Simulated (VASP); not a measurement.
# Hf7AlO16 (a cell with a defect) in VASP: a series of runs, part 2 of 2

VASP 6.6.1. The steps go on from the part before.

## (3) Single point, PBE

File INCAR:

```
SYSTEM = Hf7AlO16
ALGO = Normal ; EDIFF = 1E-6
ENCUT = 520 ; GGA = PE
GGA_COMPAT = .False. ; ISIF = 2
ISMEAR = -1 ; LASPH = .True.
LCHARG = .False. ; LREAL = .False.
LWAVE = .False. ; NBANDS = 102
NELECT = 170.0 ; NELM = 120
PREC = Accurate ; SIGMA = 0.01
```

File KPOINTS:

```
k-points
0
Gamma
  1 1 1
  0 0 0
```

File POSCAR:

```
Hf7AlO16
1.0
    0.0000000000      5.0697034780      5.1017273329
    5.2943205230      0.0000000000      5.1017273329
    5.2943205230      5.0697034780      0.0000000000
Hf Al O
7 1 16
Direct
    0.2389830380      0.0014560874      0.0257688431
    0.2696655508      0.4772603744      0.9927860811
    0.7642192096      0.9610113357      0.4970596973
    0.2148471643      0.0198257271      0.5122295084
    0.7205550711      0.5148164276      0.0406985588
    0.2397312560      0.4873526606      0.4812834918
    0.7501768229      1.0071765891      0.9680794126
    0.6875731655      0.5181505060      0.5520492996
    0.0450606622      0.3388341713      0.0202142115
    0.5313352386      0.8320347577      0.5334090343
    0.4026411552      0.4776003933      0.6565622773
    0.9057435207      0.9827410544      0.1514363593
    0.1660834078      0.3507101721      0.3334236359
    0.6256538220      0.8665421825      0.8507649625
    0.3362755980      0.6535874157      0.1255669686
    0.8375221514      0.1748913597      0.6154906230
    0.1158633147      0.8649052011      0.4130036947
    0.6201398152      0.3720944591      0.9065723445
    0.4055446906      0.0769740321      0.1298987541
    0.8941321756      0.5855971717      0.6034522166
    0.2273471129      0.1540092623      0.7106419261
    0.7289086781      0.6353460411      0.2347116750
    0.0784092734      0.7939616321      0.8449777341
    0.5865399944      0.2828590303      0.3445759843
```

Potentials or basis: VASP PAW PBE potentials, release 64 (Hf_pv, Al, O).

Command:

```bash
> cat potpaw_PBE.64/Hf_pv/POTCAR potpaw_PBE.64/Al/POTCAR potpaw_PBE.64/O/POTCAR > POTCAR
> mpirun -np 1 vasp_gam > vasp.out
```

OUTCAR:

```text
SYSTEM = Hf7AlO16
   EDIFF = 1E-6
   ENCUT = 520
   GGA = PE
   ISIF = 2
   ISMEAR = -1
   LASPH = .True.
   LREAL = .False.
   NELECT = 170.0
   NELM = 120
   PREC = Accurate

 ion  position               nearest neighbor table
   1  0.239  0.001  0.026-  21 2.00  19 2.08  15 2.09   9 2.16  12 2.16  17 2.30  14 2.34   3 3.48
                             2 3.49   6 3.51   7 3.51   5 3.55   4 3.55   7 3.72   6 3.72   4 3.78
   2  0.270  0.477  0.993-  13 2.03  23 2.04  18 2.09  11 2.16   9 2.19  15 2.29  19 2.38   8 3.16
                             1 3.49   7 3.49   6 3.52   4 3.53   5 3.58   5 3.67   4 3.70   6 3.82
   3  0.764  0.961  0.497-  24 2.04  17 2.11  14 2.12  10 2.15  12 2.17  20 2.24  16 2.49   8 3.35
                             1 3.48   6 3.49   4 3.53   7 3.59   5 3.60   5 3.67   4 3.71   7 3.76
   4  0.215  0.020  0.512-  13 2.01  10 2.03  17 2.12  23 2.17  21 2.19  16 2.26  19 2.35   7 3.38
                             6 3.41   3 3.53   2 3.53   1 3.55   8 3.57   2 3.70   3 3.71   1 3.78
   5  0.721  0.515  0.041-   9 2.01  22 2.06  24 2.09  14 2.13  18 2.26  15 2.30  20 2.67   6 3.40
                             7 3.48   1 3.55   2 3.58   3 3.60   3 3.67   2 3.67   1 3.79
   6  0.240  0.487  0.481-  20 2.06  11 2.08  15 2.13  21 2.15  13 2.16  24 2.22  17 2.30   5 3.40
                             4 3.41   3 3.49   1 3.51   2 3.52   1 3.72   2 3.82   3 3.85
   7  0.750  0.007  0.968-  12 2.03  19 2.08  16 2.11  23 2.14  18 2.23  14 2.28  22 2.42   8 3.37
[... 332 lines left out ...]

------------------------ aborting loop because EDIFF is reached ----------------------------------------

  FORCE on cell =-STRESS in cart. coord.  units (eV):
  Direction    XX          YY          ZZ          XY          YZ          ZX
  --------------------------------------------------------------------------------------
  -------------------------------------------------------------------------------------
  Total        6.5709908     -0.2941258      1.5655132     -2.5847215      1.3344151     -4.2088831
  in kB       38.4415961     -1.7206940      9.1585618    -15.1211322      7.8065925    -24.6227990
  external PRESSURE =      15.2931546 kB  Pullay stress =       0.0000000 kB

 VOLUME and BASIS-vectors are now :
 -----------------------------------------------------------------------------
  energy-cutoff  :      520.00
  volume of cell :      273.87
      direct lattice vectors                 reciprocal lattice vectors
     0.000000000  5.069703478  5.101727333    -0.094440825  0.098625098  0.098006022
     5.294320523  0.000000000  5.101727333     0.094440825 -0.098625098  0.098006022
     5.294320523  5.069703478  0.000000000     0.094440825  0.098625098 -0.098006022

 POSITION                                       TOTAL-FORCE (eV/Angst)
 -----------------------------------------------------------------------------------
      0.14414      1.34221      1.22665        -0.005375      0.054238      0.349345
      7.78290      6.40026      3.81061        -0.002504     -0.083350      0.195213
      7.71950      6.39431      8.80166        -0.004844     -0.043397      0.199119
      2.81687      3.68606      1.19724        -0.230110     -0.235822      0.208111
      2.94107      3.85933      6.30253         0.055239      0.116131      0.022550
      5.12827      3.65533      3.70938         0.021407     -0.143969      0.223557
[... 16 lines left out ...]
      8.67707      4.68130      4.45060        -0.029492      0.062699      0.018111
      3.32184      4.72048      4.43544        -0.054933      0.011348      0.036889
 -----------------------------------------------------------------------------------
    total drift:                               -0.000837      0.000117      0.000348

  FREE ENERGIE OF THE ION-ELECTRON SYSTEM (eV)
  ---------------------------------------------------
  free  energy   TOTEN  =      -227.8071404789 eV

  energy  without entropy=     -227.8071404789  energy(sigma->0) =     -227.80714048
```

OSZICAR:

```text
N       E                     dE             d eps       ncg     rms          rms(c)
DAV:   1     0.170508022483E+04    0.17051E+04   -0.11069E+05   204   0.176E+03
DAV:   2    -0.125578277964E+03   -0.18307E+04   -0.17623E+04   266   0.485E+02
DAV:   3    -0.267888851734E+03   -0.14231E+03   -0.14136E+03   232   0.123E+02
DAV:   4    -0.271130099131E+03   -0.32412E+01   -0.32320E+01   240   0.200E+01
DAV:   5    -0.271185194288E+03   -0.55095E-01   -0.55031E-01   240   0.250E+00    0.138E+02
DAV:   6    -0.228348540634E+03    0.42837E+02   -0.23923E+02   224   0.444E+01    0.119E+02
DAV:   7    -0.227892528428E+03    0.45601E+00   -0.11603E+01   248   0.122E+01    0.743E+01
DAV:   8    -0.227885892207E+03    0.66362E-02   -0.13407E+00   232   0.476E+00    0.168E+01
DAV:   9    -0.227806808339E+03    0.79084E-01   -0.35010E-01   232   0.240E+00    0.482E+00
DAV:  10    -0.227807224594E+03   -0.41625E-03   -0.50827E-02   240   0.815E-01    0.627E-01
DAV:  11    -0.227806481569E+03    0.74302E-03   -0.77106E-03   264   0.414E-01    0.596E-01
DAV:  12    -0.227807028330E+03   -0.54676E-03   -0.25410E-03   232   0.164E-01    0.174E-01
DAV:  13    -0.227807094367E+03   -0.66037E-04   -0.36624E-04   240   0.678E-02    0.136E-01
DAV:  14    -0.227807133132E+03   -0.38765E-04   -0.48778E-05   248   0.253E-02    0.337E-02
DAV:  15    -0.227807139897E+03   -0.67645E-05   -0.15631E-05   256   0.157E-02    0.168E-02
DAV:  16    -0.227807140479E+03   -0.58201E-06   -0.18815E-06   184   0.579E-03
   1 F= -.22780714E+03 E0= -.22780714E+03  d E =-.141844E-12
```

Run time: 48 s. Hardware: 1 thread of Intel Xeon 8481C, shared host; peak memory 0.41 GiB.

Results:

| Property | Result |
| --- | --- |
| Free energy | -227.8071 eV |
| Largest force | 0.390 eV/Å |

Forces in eV/Å, atoms in the order of the input:
```
Hf  -0.005  0.054  0.349
Hf  -0.003 -0.083  0.195
Hf  -0.005 -0.043  0.199
Hf  -0.230 -0.236  0.208
Hf   0.055  0.116  0.023
Hf   0.021 -0.144  0.224
Hf   0.075 -0.019  0.280
Al  -0.012  0.001  0.031
O    0.138  0.014 -0.129
O    0.215 -0.031  0.053
O   -0.006 -0.037 -0.293
O   -0.080  0.030 -0.110
O   -0.164  0.290 -0.012
O   -0.050  0.045 -0.112
O    0.140 -0.035 -0.095
O   -0.049  0.234 -0.185
O    0.054 -0.010 -0.199
O    0.028 -0.044 -0.245
O   -0.029 -0.170 -0.099
O    0.035  0.093  0.224
O    0.064  0.065 -0.258
O   -0.111 -0.165 -0.105
O   -0.029  0.063  0.018
O   -0.055  0.011  0.037
```

Caveat: the k points lie up to 1.06 Å⁻¹ apart, too coarse for converged energies, forces and pressures; the cell carries a net charge on a neutralising background, which shifts energy and pressure; the cell is charged against a uniform background, so pressure and absolute levels hang on convention.
